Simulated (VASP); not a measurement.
# ScHg (R3m) in VASP: single point with PBEsol

Aim: the single point of ScHg with PBEsol.

Everything below comes from runs of VASP 6.6.1. Logs are shortened: lines on timing, memory, paths and dates and some standing lists are left out, and cuts for length are marked.

**1. The cell of the first run**

It takes space group R3m (No. 160, trigonal). Conventional cell: a = 4.921 Å, b = 4.921 Å, c = 6.028 Å, α = 90.00°, β = 90.00°, γ = 120.00°. Sc (site symmetry 3m) has 1 Hg at 1.93 Å within 2.6 Å. Within 2.6 Å of Hg (site symmetry 3m) lie 1 Sc at 1.93 Å.

**2. Single point, PBEsol (shortest bond scaled by 0.64)**

Input file INCAR:

```
  PREC = Accurate
  ENCUT = 550
  EDIFF = 1E-6
  ISMEAR = -1
  SIGMA = 0.05
  LREAL = F
  LASPH = T
  NELM = 120
  ALGO = Normal
  ISIF = 2
  LWAVE = F
  LCHARG = T
  GGA = PS
  LELF = T
  LVHAR = T
  NBANDS = 22
  GGA_COMPAT = F
```

Input file KPOINTS:

```
regular mesh
0
Gamma
  9 9 9
```

Input file POSCAR:

```
ScHg
1.0
    3.4800000000      0.0000000000      0.0000000000
    0.0000000000      3.4800000000      0.0000000000
    0.0000000000      0.0000000000      3.4800000000
Sc Hg
1 1
Direct
    0.4100000000      0.4100000000      0.4100000000
    0.0900000000      0.0900000000      0.0900000000
```

Potentials or basis: VASP PAW PBE potentials, release 64 (Sc_sv, Hg_sv_GW).

Command:

```bash
> cat potpaw_PBE.64/Sc_sv/POTCAR potpaw_PBE.64/Hg_sv_GW/POTCAR > POTCAR
> mpirun -np 1 vasp_std > vasp.out
```

OUTCAR:

```text
PREC = Accurate
   ENCUT = 550
   EDIFF = 1E-6
   ISMEAR = -1
   LREAL = F
   LASPH = T
   NELM = 120
   ISIF = 2
   GGA = PS

 ion  position               nearest neighbor table
   1  0.410  0.410  0.410-   2 1.93   2 2.84   2 2.84   2 2.84
   2  0.090  0.090  0.090-   1 1.93   1 2.84   1 2.84   1 2.84

  LATTYP: Found a simple cubic cell.
 ALAT       =     3.4800000000

  Lattice vectors:

 A1 = (   3.4800000000,   0.0000000000,   0.0000000000)
 A2 = (   0.0000000000,   3.4800000000,   0.0000000000)
 A3 = (   0.0000000000,   0.0000000000,   3.4800000000)

Analysis of symmetry for initial positions (statically):
=====================================================================
 Subroutine PRICEL returns:
 Original cell was already a primitive cell.

 Routine SETGRP: Setting up the symmetry group for a
 simple cubic supercell.

 Subroutine GETGRP returns: Found  6 space group operations
 (whereof  6 operations were pure point group operations)
 out of a pool of 48 trial point group operations.

The static configuration has the point symmetry C_3v.

Analysis of symmetry for dynamics (positions and initial velocities):
=====================================================================
 Subroutine PRICEL returns:
 Original cell was already a primitive cell.

 Routine SETGRP: Setting up the symmetry group for a
 simple cubic supercell.

 Subroutine GETGRP returns: Found  6 space group operations
 (whereof  6 operations were pure point group operations)
 out of a pool of 48 trial point group operations.

The dynamic configuration has the point symmetry C_3v.

 Subroutine INISYM returns: Found  6 space group operations
 (whereof  6 operations are pure point group operations),
 and found     1 'primitive' translations

----------------------------------------------------------------------------------------

                                     Primitive cell

  volume of cell :      42.1442

  direct lattice vectors                    reciprocal lattice vectors
     3.480000000  0.000000000  0.000000000     0.287356322  0.000000000  0.000000000
     0.000000000  3.480000000  0.000000000     0.000000000  0.287356322  0.000000000
     0.000000000  0.000000000  3.480000000     0.000000000  0.000000000  0.287356322

  length of vectors
     3.480000000  3.480000000  3.480000000     0.287356322  0.287356322  0.287356322

  position of ions in fractional coordinates (direct lattice)
     0.410000000  0.410000000  0.410000000
     0.090000000  0.090000000  0.090000000

  ion indices of the primitive-cell ions
   primitive index   ion index
                 1           1
                 2           2

----------------------------------------------------------------------------------------

 KPOINTS: regular mesh

Automatic generation of k-mesh.
 Grid dimensions read from file:
 generate k-points for:    9    9    9

 Generating k-lattice:

  Cartesian coordinates                     Fractional coordinates (reciprocal lattice)
     0.031928480  0.000000000  0.000000000     0.111111111  0.000000000  0.000000000
     0.000000000  0.031928480  0.000000000     0.000000000  0.111111111  0.000000000
     0.000000000  0.000000000  0.031928480     0.000000000  0.000000000  0.111111111

  Length of vectors
     0.031928480  0.031928480  0.031928480

  Shift w.r.t. Gamma in fractional coordinates (k-lattice)
     0.000000000  0.000000000  0.000000000

 Subroutine IBZKPT returns following result:
 ===========================================

 Found     85 irreducible k-points:

 Following reciprocal coordinates:
            Coordinates               Weight
  0.000000  0.000000  0.000000      1.000000
  0.111111  0.000000  0.000000      6.000000
  0.222222  0.000000  0.000000      6.000000
  0.333333  0.000000  0.000000      6.000000
  0.444444  0.000000  0.000000      6.000000
  0.111111  0.111111  0.000000      6.000000
[... 16 lines left out ...]
 -0.333333  0.444444  0.000000     12.000000
  0.444444  0.444444  0.000000      6.000000
 [... further k-points ...]
   k-points           NKPTS =     85   k-points in BZ     NKDIM =     85   number of bands    NBANDS=     22
   number of dos      NEDOS =    301   number of ions     NIONS =      2
   total plane-waves  NPLWV =  21952
   dimension x,y,z NGX =    28 NGY =   28 NGZ =   28
   dimension x,y,z NGXF=    56 NGYF=   56 NGZF=   56
   ions per type =               1   1
   NGX,Y,Z   is equivalent  to a cutoff of  13.38, 13.38, 13.38 a.u.
   NGXF,Y,Z  is equivalent  to a cutoff of  26.75, 26.75, 26.75 a.u.
 SYSTEM =  unknown system
   PREC   = accura    normal or accurate (medium, high low for compatibility)
   ISTART =      0    job   : 0-new  1-cont  2-samecut
   ICHARG =      2    charge: 1-file 2-atom 10-const
   ISPIN  =      1    spin polarized calculation?
   LNONCOLLINEAR =      F non collinear calculations
   LSORBIT =      F    spin-orbit coupling
   LASPH  =      T    aspherical Exc in radial PAW
   ENCUT  =  550.0 eV  40.42 Ry    6.36 a.u.   6.65  6.65  6.65*2*pi/ulx,y,z
   NELM   =    120;   NELMIN=  2; NELMDL= -5     # of ELM steps
   EDIFF  = 0.1E-05   stopping-criterion for ELM
   LREAL  =      F    real-space projection
   EDIFFG = 0.1E-04   stopping-criterion for IOM
   NSW    =      0    number of steps for IOM
   IBRION =     -1    ionic relax: 0-MD 1-quasi-New 2-CG
   NFREE  =      0    steps in history (QN), initial steepest desc. (CG)
   ISIF   =      2    stress and relaxation
   ISYM   =      2    0-nonsym 1-usesym 2-fastsym
   POTIM  = 0.5000    time-step for ionic-motion
   TEBEG  =    0.0;   TEEND  =   0.0 temperature during run
   PSTRESS=    0.0 pullay stress
   NELECT =      31.0000    total number of electrons
   NUPDOWN=      -1.0000    fix difference up-down
   EMIN   =  10.00;   EMAX   =-10.00  energy-range for DOS
   EFERMI =   0.00;   METHOD = LEGACY
   ISMEAR =    -1;   SIGMA  =   0.05  broadening in eV -4-tet -1-fermi 0-gaus
   EFERMI_NEDOS =   21; number of points for ismear=-14 and -15
   IALGO  =     38    algorithm
   IMIX   =      4    mixing-type and parameters
     AMIX     =   0.40;   BMIX     =  1.00
     AMIX_MAG =   1.60;   BMIX_MAG =  1.00
  volume/ion in A,a.u.               =      21.07       142.20
  Fermi-wavevector in a.u.,A,eV,Ry     =   1.477802  2.792640 29.713733  2.183898
  Thomas-Fermi vector in A             =   2.592161
   LORBIT       =      0    0 simple, 1 ext, 2 COOP (PROOUT), +10 PAW based schemes
   GGA     = PS    functional components
   LHFCALC =     F    Hartree Fock is set to
   AEXX    =    0.0000 exact exchange contribution
   IVDW    =     0    specifies the selected vdW correction
   LEPSILON=     F    determine dielectric tensor
   LRPA    =     F    only Hartree local field effects (RPA)
 non-spin polarized calculation
  energy-cutoff  :      550.00
  volume of cell :       42.14
 maximum number of plane-waves:      1253
   NGX = 13   NGY = 13   NGZ = 13

 number of electron      31.0000008 magnetization

 Free energy of the ion-electron system (eV)
  ---------------------------------------------------
  ext. energy  EPLUGINS =         0.00000000
  ---------------------------------------------------
  free energy    TOTEN  =        -3.07267723 eV

  energy without entropy =       -3.06082366  energy(sigma->0) =       -3.06675044

 E-fermi :   6.0308     XC(G=0): -11.2330

 val. band max:        6.0240852240   @ k =  -0.2222   0.4444   0.2222
 cond. band min:       6.0334785464   @ k =  -0.2222   0.2222   0.2222
 fundamental gap:      0.0093933225
 Fermi energy:         6.0307977714

 k-point     1 :       0.0000    0.0000    0.0000
  band No.  band energies     occupation
      1    -111.0039      2.00000
      2     -59.8191      2.00000
      3     -59.0836      2.00000
      4     -59.0836      2.00000
      5     -43.3558      2.00000
      6     -22.8057      2.00000
[... 14 lines left out ...]
     21      13.9684      0.00000
     22      13.9685      0.00000

 k-point     2 :       0.1111    0.0000    0.0000
  band No.  band energies     occupation
      1    -111.0039      2.00000
      2     -59.8194      2.00000
      3     -59.0842      2.00000
      4     -59.0836      2.00000
      5     -43.3545      2.00000
      6     -22.8099      2.00000
[... 14 lines left out ...]
     21      13.7068      0.00000
     22      13.9876      0.00000

 k-point     3 :       0.2222    0.0000    0.0000
  band No.  band energies     occupation
      1    -111.0039      2.00000
      2     -59.8200      2.00000
      3     -59.0855      2.00000
      4     -59.0835      2.00000
      5     -43.3513      2.00000
      6     -22.8212      2.00000
[... 14 lines left out ...]
     21      14.0134      0.00000
     22      14.4380      0.00000

 k-point     4 :       0.3333    0.0000    0.0000
  band No.  band energies     occupation
      1    -111.0038      2.00000
      2     -59.8207      2.00000
      3     -59.0868      2.00000
      4     -59.0834      2.00000
      5     -43.3476      2.00000
      6     -22.8350      2.00000
[... 14 lines left out ...]
     21      13.9956      0.00000
     22      14.8665      0.00000

 k-point     5 :       0.4444    0.0000    0.0000
  band No.  band energies     occupation
      1    -111.0038      2.00000
      2     -59.8212      2.00000
      3     -59.0878      2.00000
      4     -59.0833      2.00000
      5     -43.3452      2.00000
      6     -22.8446      2.00000
[... 14 lines left out ...]
     21      13.9533      0.00000
     22      14.7545      0.00000

 k-point     6 :       0.1111    0.1111    0.0000
  band No.  band energies     occupation
      1    -111.0039      2.00000
      2     -59.8197      2.00000
      3     -59.0843      2.00000
      4     -59.0839      2.00000
      5     -43.3532      2.00000
      6     -22.8153      2.00000
[... 14 lines left out ...]
     21      12.8951      0.00000
     22      14.0637      0.00000

 k-point     7 :      -0.1111    0.1111    0.0000
  band No.  band energies     occupation
      1    -111.0039      2.00000
      2     -59.8196      2.00000
      3     -59.0845      2.00000
      4     -59.0838      2.00000
      5     -43.3533      2.00000
      6     -22.8126      2.00000
[... 324 lines left out ...]
      6     -22.8569      2.00000
[... 14 lines left out ...]
     21      10.8622      0.00000
     22      13.6057      0.00000

 k-point    21 :      -0.3333    0.3333    0.0000
  band No.  band energies     occupation
      1    -111.0037      2.00000
      2     -59.8222      2.00000
      3     -59.0883      2.00000
      4     -59.0848      2.00000
      5     -43.3405      2.00000
      6     -22.8517      2.00000
[... 14 lines left out ...]
     21      10.6818      0.00000
     22      13.9157      0.00000

 k-point    22 :       0.4444    0.3333    0.0000
  band No.  band energies     occupation
      1    -111.0037      2.00000
      2     -59.8226      2.00000
      3     -59.0890      2.00000
      4     -59.0849      2.00000
      5     -43.3382      2.00000
      6     -22.8619      2.00000
[... 14 lines left out ...]
     21      11.1735      0.00000
     22      12.5201      0.00000

 k-point    23 :      -0.3333    0.4444    0.0000
  band No.  band energies     occupation
      1    -111.0037      2.00000
      2     -59.8226      2.00000
      3     -59.0889      2.00000
      4     -59.0849      2.00000
      5     -43.3383      2.00000
      6     -22.8598      2.00000
[... 14 lines left out ...]
     21      11.0388      0.00000
     22      12.6765      0.00000

 k-point    24 :       0.4444    0.4444    0.0000
  band No.  band energies     occupation
      1    -111.0037      2.00000
      2     -59.8230      2.00000
      3     -59.0896      2.00000
      4     -59.0851      2.00000
      5     -43.3362      2.00000
      6     -22.8669      2.00000
[... 14 lines left out ...]
     21      10.8418      0.00000
     22      11.5834      0.00000

 [... further k-points ...]
[... 5 lines left out ...]
  --------------------------------------------------------------------------------------
  -------------------------------------------------------------------------------------
  Total       12.3233467     12.3233467     12.3233467     11.5439260     11.5439260     11.5439260
  in kB      468.4912849    468.4912849    468.4912849    438.8603887    438.8603887    438.8603887
  external PRESSURE =     468.4912849 kB  Pullay stress =       0.0000000 kB

 VOLUME and BASIS-vectors are now :
 -----------------------------------------------------------------------------
  energy-cutoff  :      550.00
  volume of cell :       42.14
      direct lattice vectors                 reciprocal lattice vectors
     3.480000000  0.000000000  0.000000000     0.287356322  0.000000000  0.000000000
     0.000000000  3.480000000  0.000000000     0.000000000  0.287356322  0.000000000
     0.000000000  0.000000000  3.480000000     0.000000000  0.000000000  0.287356322

 POSITION                                       TOTAL-FORCE (eV/Angst)
 -----------------------------------------------------------------------------------
      1.42680      1.42680      1.42680        11.084155     11.084155     11.084155
      0.31320      0.31320      0.31320       -11.084155    -11.084155    -11.084155
 -----------------------------------------------------------------------------------
    total drift:                                0.003400      0.003400      0.003401

  FREE ENERGIE OF THE ION-ELECTRON SYSTEM (eV)
  ---------------------------------------------------
  free  energy   TOTEN  =        -3.0726772264 eV

  energy  without entropy=       -3.0608236594  energy(sigma->0) =       -3.06675044
```

Wall time 60 s (1 thread of AMD EPYC 7R13 (Zen 3), shared host); peak memory 0.22 GiB.

What came out:

* Free energy: -3.0727 eV
* Pressure: 46.8 GPa
* Largest force: 19.198 eV/Å
* Band gap on the k mesh: zero (an odd number of electrons rules out a gap without spin polarisation)

Forces in eV/Å, atoms in the order of the input:
```
Sc   11.084  11.084  11.084
Hg  -11.084 -11.084 -11.084
```

Levels at points of the mesh, in eV from the Fermi level:
| k point | band 12 | band 13 | band 14 | band 15 | band 16 | band 17 | band 18 | band 19 | band 20 | band 21 |
| --- | --- | --- | --- | --- | --- | --- | --- | --- | --- | --- |
| (0.00, 0.00, 0.00) | -8.27 | -8.27 | -7.94 | -0.19 | -0.19 | 2.86 | 2.86 | 3.44 | 6.96 | 7.94 |

Caveat: the cell differs from its parent crystal (shortest bond scaled by 0.64); atoms lie so close that the PAW spheres overlap strongly, which falsifies energies and pressures; the cell stands under pressure; the PAW data sets were made with another functional, which shifts forces and pressure a little; spin-orbit coupling is left out, which moves the levels of the heavy elements.
